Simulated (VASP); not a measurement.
# TiPd3 (Pm-3m) in VASP: notebook

TiPd3 is run at these levels: r2SCAN; tasks: relaxation of the atoms.

Everything below comes from runs of VASP 6.6.1. Logs are shortened: lines on timing, memory, paths and dates and some standing lists are left out, and cuts for length are marked.

### Step 1. The cell of the first run

It takes space group Pm-3m (No. 221, cubic). The conventional cell has a = 3.972 Å, b = 3.972 Å, c = 3.972 Å, α = 90.00°, β = 90.00°, γ = 90.00°. Within 3.7 Å of Ti (site symmetry m-3m) lie 12 Pd at 2.81 Å. Pd (site symmetry 4/mmm) has 4 Ti at 2.81 Å and 8 Pd at 2.81 Å within 3.7 Å.

### Step 2. Relaxation of the atoms, r2SCAN

POSCAR reads:

```
TiPd3
1.0
    3.9717868500      0.0000000000      0.0000000000
    0.0000000000      3.9717868500      0.0000000000
    0.0000000000      0.0000000000      3.9717868500
Ti Pd
1 3
Direct
    0.0000000000      0.0000000000      0.0000000000
    0.0000000000      0.5000000000      0.5000000000
    0.5000000000      0.0000000000      0.5000000000
    0.5000000000      0.5000000000      0.0000000000
```

INCAR.step1 reads:

```
SYSTEM = TiPd3
ALGO = Normal ; EDIFF = 1E-4
ENCUT = 520 ; GGA = PE
ISMEAR = -1 ; LASPH = .TRUE.
LCHARG = .FALSE. ; LREAL = .FALSE.
LWAVE = .TRUE. ; NELM = 60
PREC = Accurate ; SIGMA = 0.1
```

INCAR.step2 reads:

```
SYSTEM = TiPd3
ALGO = Normal ; EDIFF = 1E-7
EDIFFG = -0.01 ; ENCUT = 520
IBRION = 2 ; ISIF = 2
ISMEAR = -1 ; ISTART = 1
LASPH = .TRUE. ; LCHARG = .FALSE.
LMIXTAU = .TRUE. ; LREAL = .FALSE.
LWAVE = .FALSE. ; METAGGA = R2SCAN
NELM = 60 ; NSW = 50
PREC = Accurate ; SIGMA = 0.1
```

KPOINTS reads:

```
k-points
0
G
  9 9 9
  0 0 0
```

Potentials or basis: VASP PAW PBE potentials, release 64 (Ti_sv, Pd).

Started as:

```console
cat potpaw_PBE.64/Ti_sv/POTCAR potpaw_PBE.64/Pd/POTCAR > POTCAR
cp INCAR.step1 INCAR
mpirun -np 1 vasp_std > vasp.out
cp INCAR.step2 INCAR
mpirun -np 1 vasp_std > vasp.out
```

OUTCAR:

```text
SYSTEM = TiPd3
   EDIFF = 1E-7
   EDIFFG = -0.01
   ENCUT = 520
   IBRION = 2
   ISIF = 2
   ISMEAR = -1
   ISTART = 1
   LASPH = .TRUE.
   LREAL = .FALSE.
   METAGGA = R2SCAN
   NELM = 60
   NSW = 50
   PREC = Accurate

 ion  position               nearest neighbor table
   1  0.000  0.000  0.000-   2 2.81   3 2.81   4 2.81   2 2.81   3 2.81   2 2.81   4 2.81   2 2.81
                             3 2.81   4 2.81   3 2.81   4 2.81
   2  0.000  0.500  0.500-   1 2.81   3 2.81   4 2.81   1 2.81   4 2.81   1 2.81   3 2.81   1 2.81
                             3 2.81   4 2.81   4 2.81   3 2.81
   3  0.500  0.000  0.500-   1 2.81   2 2.81   4 2.81   1 2.81   4 2.81   2 2.81   4 2.81   4 2.81
                             1 2.81   2 2.81   1 2.81   2 2.81
   4  0.500  0.500  0.000-   1 2.81   2 2.81   3 2.81   2 2.81   3 2.81   1 2.81   3 2.81   3 2.81
                             1 2.81   2 2.81   2 2.81   1 2.81

  LATTYP: Found a simple cubic cell.
 ALAT       =     3.9717868500

  Lattice vectors:

 A1 = (   3.9717868500,   0.0000000000,   0.0000000000)
 A2 = (   0.0000000000,   3.9717868500,   0.0000000000)
 A3 = (   0.0000000000,   0.0000000000,   3.9717868500)

Analysis of symmetry for initial positions (statically):
=====================================================================
 Subroutine PRICEL returns:
 Original cell was already a primitive cell.

 Routine SETGRP: Setting up the symmetry group for a
 simple cubic supercell.

 Subroutine GETGRP returns: Found 48 space group operations
 (whereof 48 operations were pure point group operations)
 out of a pool of 48 trial point group operations.

The static configuration has the point symmetry O_h .

Analysis of symmetry for dynamics (positions and initial velocities):
=====================================================================
 Subroutine PRICEL returns:
 Original cell was already a primitive cell.

 Routine SETGRP: Setting up the symmetry group for a
 simple cubic supercell.

 Subroutine GETGRP returns: Found 48 space group operations
 (whereof 48 operations were pure point group operations)
 out of a pool of 48 trial point group operations.

The dynamic configuration has the point symmetry O_h .

 Subroutine INISYM returns: Found 48 space group operations
 (whereof 48 operations are pure point group operations),
 and found     1 'primitive' translations

----------------------------------------------------------------------------------------

                                     Primitive cell

  volume of cell :      62.6553

[... 95 lines left out ...]
   NSW    =     50    number of steps for IOM
   IBRION =      2    ionic relax: 0-MD 1-quasi-New 2-CG
   NFREE  =      1    steps in history (QN), initial steepest desc. (CG)
   ISIF   =      2    stress and relaxation
   ISYM   =      2    0-nonsym 1-usesym 2-fastsym
   POTIM  = 0.5000    time-step for ionic-motion
   TEBEG  =    0.0;   TEEND  =   0.0 temperature during run
   PSTRESS=    0.0 pullay stress
   NELECT =      42.0000    total number of electrons
   NUPDOWN=      -1.0000    fix difference up-down
   EMIN   =  10.00;   EMAX   =-10.00  energy-range for DOS
   EFERMI =   0.00;   METHOD = LEGACY
   ISMEAR =    -1;   SIGMA  =   0.10  broadening in eV -4-tet -1-fermi 0-gaus
   EFERMI_NEDOS =   21; number of points for ismear=-14 and -15
   IALGO  =     38    algorithm
   IMIX   =      4    mixing-type and parameters
     AMIX     =   0.40;   BMIX     =  1.00
     AMIX_MAG =   1.60;   BMIX_MAG =  1.00
  volume/ion in A,a.u.               =      15.66       105.70
  Fermi-wavevector in a.u.,A,eV,Ry     =   1.432755  2.707515 27.929869  2.052787
  Thomas-Fermi vector in A             =   2.552348
   LORBIT       =      0    0 simple, 1 ext, 2 COOP (PROOUT), +10 PAW based schemes
   METAGGA = R2SCAN    functional components
   LHFCALC =     F    Hartree Fock is set to
   AEXX    =    0.0000 exact exchange contribution
   IVDW    =     0    specifies the selected vdW correction
   LEPSILON=     F    determine dielectric tensor
   LRPA    =     F    only Hartree local field effects (RPA)
 conjugate gradient relaxation of ions
 non-spin polarized calculation
  energy-cutoff  :      520.00
  volume of cell :       62.66
 maximum number of plane-waves:      1743
 NGX is ok and might be reduce to    30
   NGX = 15   NGY = 15   NGZ = 15

 number of electron      41.9999983 magnetization

 Free energy of the ion-electron system (eV)
  ---------------------------------------------------
  ext. energy  EPLUGINS =         0.00000000
  ---------------------------------------------------
  free energy    TOTEN  =       -84.36438523 eV

  energy without entropy =      -84.31051616  energy(sigma->0) =      -84.33745070

 E-fermi :   9.7301     XC(G=0): -13.6309

 val. band max:        9.6508714481   @ k =   0.2222   0.1111   0.0000
 cond. band min:       9.7474082304   @ k =   0.4444   0.0000   0.0000
 fundamental gap:      0.0965367823
 Fermi energy:         9.7301442250

 k-point     1 :       0.0000    0.0000    0.0000
  band No.  band energies     occupation
      1     -50.9145      2.00000
      2     -26.0646      2.00000
      3     -26.0646      2.00000
      4     -26.0646      2.00000
      5       1.9951      2.00000
      6       3.9081      2.00000
[... 661 lines left out ...]
     24      10.4283      0.00186
     25      10.5329      0.00065

 [... further k-points ...]

------------------------ aborting loop because EDIFF is reached ----------------------------------------

  FORCE on cell =-STRESS in cart. coord.  units (eV):
  Direction    XX          YY          ZZ          XY          YZ          ZX
  --------------------------------------------------------------------------------------
  -------------------------------------------------------------------------------------
  Total       -3.7463686     -3.7463686     -3.7463686      0.0000000      0.0000000      0.0000000
  in kB      -95.7995105    -95.7995105    -95.7995105      0.0000000      0.0000000      0.0000000
  external PRESSURE =     -95.7995105 kB  Pullay stress =       0.0000000 kB

 VOLUME and BASIS-vectors are now :
 -----------------------------------------------------------------------------
  energy-cutoff  :      520.00
  volume of cell :       62.66
      direct lattice vectors                 reciprocal lattice vectors
     3.971786850  0.000000000  0.000000000     0.251775847  0.000000000  0.000000000
     0.000000000  3.971786850  0.000000000     0.000000000  0.251775847  0.000000000
     0.000000000  0.000000000  3.971786850     0.000000000  0.000000000  0.251775847

 POSITION                                       TOTAL-FORCE (eV/Angst)
 -----------------------------------------------------------------------------------
      0.00000      0.00000      0.00000         0.000000      0.000000      0.000000
      0.00000      1.98589      1.98589         0.000000      0.000000      0.000000
      1.98589      0.00000      1.98589         0.000000      0.000000      0.000000
      1.98589      1.98589      0.00000         0.000000      0.000000      0.000000
 -----------------------------------------------------------------------------------
    total drift:                                0.000000      0.000000     -0.000000

  FREE ENERGIE OF THE ION-ELECTRON SYSTEM (eV)
  ---------------------------------------------------
  free  energy   TOTEN  =       -84.3643852323 eV

  energy  without entropy=      -84.3105161625  energy(sigma->0) =      -84.33745070

 reached required accuracy - stopping structural energy minimisation
```

OSZICAR.step1:

```text
N       E                     dE             d eps       ncg     rms          rms(c)
DAV:   1     0.371663116492E+03    0.37166E+03   -0.21306E+04  1750   0.181E+03
DAV:   2     0.175435814353E+00   -0.37149E+03   -0.36436E+03  1824   0.450E+02
DAV:   3    -0.287952097825E+02   -0.28971E+02   -0.28066E+02  2571   0.110E+02
DAV:   4    -0.296504659000E+02   -0.85526E+00   -0.85277E+00  1994   0.195E+01
DAV:   5    -0.296789166927E+02   -0.28451E-01   -0.28436E-01  2466   0.362E+00    0.140E+01
DAV:   6    -0.282502777318E+02    0.14286E+01   -0.37977E+01  2523   0.368E+01    0.193E+01
DAV:   7    -0.267844641549E+02    0.14658E+01   -0.45463E+01  2702   0.437E+01    0.664E+00
DAV:   8    -0.261675772781E+02    0.61689E+00   -0.20405E+00  2460   0.905E+00    0.321E+00
DAV:   9    -0.260779415968E+02    0.89636E-01   -0.18648E+00  2770   0.754E+00    0.206E+00
DAV:  10    -0.260358763371E+02    0.42065E-01   -0.21882E-01  2558   0.349E+00    0.592E-01
DAV:  11    -0.260329875121E+02    0.28888E-02   -0.97618E-03  2627   0.564E-01    0.275E-01
DAV:  12    -0.260320980069E+02    0.88951E-03   -0.45111E-03  2739   0.357E-01    0.297E-02
DAV:  13    -0.260321153649E+02   -0.17358E-04   -0.10727E-04  1194   0.996E-02
   1 F= -.26032115E+02 E0= -.26002252E+02  d E =-.597268E-01
```

Run time: 2.1 min. Hardware: 1 thread of Intel Xeon Platinum 8559C (Emerald Rapids), shared host; peak memory 0.19 GiB.

Results:

| Item | Value |
| --- | --- |
| Free energy | -84.3644 eV |
| Pressure after relaxing | -9.6 GPa |
| Band gap on the k mesh | zero (bands 21 and 22 overlap by 1.16 eV) |

Final structure:
```
Ti Pd
1.0
     3.97179    0.00000    0.00000
     0.00000    3.97179    0.00000
     0.00000    0.00000    3.97179
Ti Pd
1 3
Cartesian
  0.0000 0.0000 0.0000
  0.0000 1.9859 1.9859
  1.9859 0.0000 1.9859
  1.9859 1.9859 0.0000
```

Caveat: the relaxation stopped at its first step, so nothing moved; the PAW data sets were made with another functional, which shifts forces and pressure a little.

### Step 3. Relaxation of the atoms, r2SCAN

This run uses another cell than the first one, of 15.07 Å³/atom.

POSCAR reads:

```
TiPd3
1.0
    3.9211853300      0.0000000000      0.0000000000
    0.0000000000      3.9211853300      0.0000000000
    0.0000000000      0.0000000000      3.9211853300
Ti Pd
1 3
Direct
    0.0000000000      0.0000000000      0.0000000000
    0.0000000000      0.5000000000      0.5000000000
    0.5000000000      0.0000000000      0.5000000000
    0.5000000000      0.5000000000      0.0000000000
```

INCAR.step1 reads:

```
PREC = Accurate
ENCUT = 520
ISMEAR = -1
SIGMA = 0.1
LREAL = False
LASPH = True
NELM = 60
GGA = PE
ALGO = Normal
EDIFF = 1E-4
LWAVE = True
LCHARG = False
```

INCAR.step2 reads:

```
PREC = Accurate
ENCUT = 520
EDIFF = 1E-6
ISMEAR = -1
SIGMA = 0.1
LREAL = False
LASPH = True
NELM = 60
ALGO = Normal
ISIF = 2
LWAVE = False
LCHARG = False
METAGGA = R2SCAN
LMIXTAU = True
IBRION = 2
NSW = 50
EDIFFG = -0.01
ISTART = 1
```

KPOINTS reads:

```
regular mesh
0
Gamma
  9 9 9
```

Potentials or basis: VASP PAW PBE potentials, release 64 (Ti_sv, Pd).

Started as:

```console
cat potpaw_PBE.64/Ti_sv/POTCAR potpaw_PBE.64/Pd/POTCAR > POTCAR
cp INCAR.step1 INCAR
mpirun -np 1 vasp_std > vasp.out
cp INCAR.step2 INCAR
mpirun -np 1 vasp_std > vasp.out
```

OUTCAR:

```text
PREC = Accurate
   ENCUT = 520
   EDIFF = 1E-6
   ISMEAR = -1
   LREAL = False
   LASPH = True
   NELM = 60
   ISIF = 2
   METAGGA = R2SCAN
   IBRION = 2
   NSW = 50
   EDIFFG = -0.01
   ISTART = 1

 ion  position               nearest neighbor table
   1  0.000  0.000  0.000-   2 2.77   3 2.77   4 2.77   2 2.77   3 2.77   2 2.77   4 2.77   2 2.77
                             3 2.77   4 2.77   3 2.77   4 2.77
   2  0.000  0.500  0.500-   1 2.77   3 2.77   4 2.77   1 2.77   4 2.77   1 2.77   3 2.77   1 2.77
                             3 2.77   4 2.77   4 2.77   3 2.77
[... 879 lines left out ...]
  -------------------------------------------------------------------------------------
  Total       -1.2276104     -1.2276104     -1.2276104      0.0000000      0.0000000     -0.0000000
  in kB      -32.6226336    -32.6226336    -32.6226336      0.0000000      0.0000000     -0.0000000
  external PRESSURE =     -32.6226336 kB  Pullay stress =       0.0000000 kB

 VOLUME and BASIS-vectors are now :
 -----------------------------------------------------------------------------
  energy-cutoff  :      520.00
  volume of cell :       60.29
      direct lattice vectors                 reciprocal lattice vectors
     3.921185330  0.000000000  0.000000000     0.255024926  0.000000000  0.000000000
     0.000000000  3.921185330  0.000000000     0.000000000  0.255024926  0.000000000
     0.000000000  0.000000000  3.921185330     0.000000000  0.000000000  0.255024926

 POSITION                                       TOTAL-FORCE (eV/Angst)
 -----------------------------------------------------------------------------------
      0.00000      0.00000      0.00000         0.000000      0.000000      0.000000
      0.00000      1.96059      1.96059         0.000000      0.000000      0.000000
      1.96059      0.00000      1.96059         0.000000      0.000000      0.000000
      1.96059      1.96059      0.00000         0.000000      0.000000      0.000000
 -----------------------------------------------------------------------------------
    total drift:                                0.000000      0.000000     -0.000000

  FREE ENERGIE OF THE ION-ELECTRON SYSTEM (eV)
  ---------------------------------------------------
  free  energy   TOTEN  =       -84.4600607555 eV

  energy  without entropy=      -84.4105888816  energy(sigma->0) =      -84.43532482

 reached required accuracy - stopping structural energy minimisation
```

OUTCAR.step1:

```text
PREC = Accurate
   ENCUT = 520
   ISMEAR = -1
   LREAL = False
   LASPH = True
   NELM = 60
[... 903 lines left out ...]
      0.00000      1.96059      1.96059         0.000000      0.000000      0.000000
      1.96059      0.00000      1.96059         0.000000      0.000000      0.000000
      1.96059      1.96059      0.00000         0.000000      0.000000      0.000000
 -----------------------------------------------------------------------------------
    total drift:                                0.000000      0.000000     -0.000000

  FREE ENERGIE OF THE ION-ELECTRON SYSTEM (eV)
  ---------------------------------------------------
  free  energy   TOTEN  =       -26.0731719597 eV

  energy  without entropy=      -26.0181734638  energy(sigma->0) =      -26.04567271
```

It took 2.6 min on 1 thread of Intel Xeon Platinum 8488C (Sapphire Rapids), shared host; peak memory 0.2 GiB.

What came out:

```yaml
Free_energy: -84.4601 eV
Pressure_after_relaxing: -3.3 GPa
Band_gap_on_the_k_mesh: zero (bands 21 and 22 overlap by 1.24 eV)
```

Final structure:
```cif
data_structure
_symmetry_space_group_name_H-M 'P 1'
_symmetry_Int_Tables_number 1
_cell_length_a 3.9212
_cell_length_b 3.9212
_cell_length_c 3.9212
_cell_angle_alpha 90.000
_cell_angle_beta 90.000
_cell_angle_gamma 90.000
_cell_volume 60.29
loop_
_atom_site_label
_atom_site_type_symbol
_atom_site_fract_x
_atom_site_fract_y
_atom_site_fract_z
_atom_site_occupancy
Ti1 Ti 0.00000 0.00000 0.00000 1
Pd1 Pd 0.00000 0.50000 0.50000 1
Pd2 Pd 0.50000 0.00000 0.50000 1
Pd3 Pd 0.50000 0.50000 0.00000 1
```

Levels at points of the mesh, in eV from the Fermi level:
```csv
k point,band 17,band 18,band 19,band 20,band 21,band 22,band 23,band 24,band 25
"(0.00, 0.00, 0.00)",-1.11,-0.61,-0.61,-0.61,1.25,1.25,1.80,1.80,1.80
```

Caveat: the relaxation stopped at its first step, so nothing moved; the PAW data sets were made with another functional, which shifts forces and pressure a little.

(Continued in part 2 of 2.)
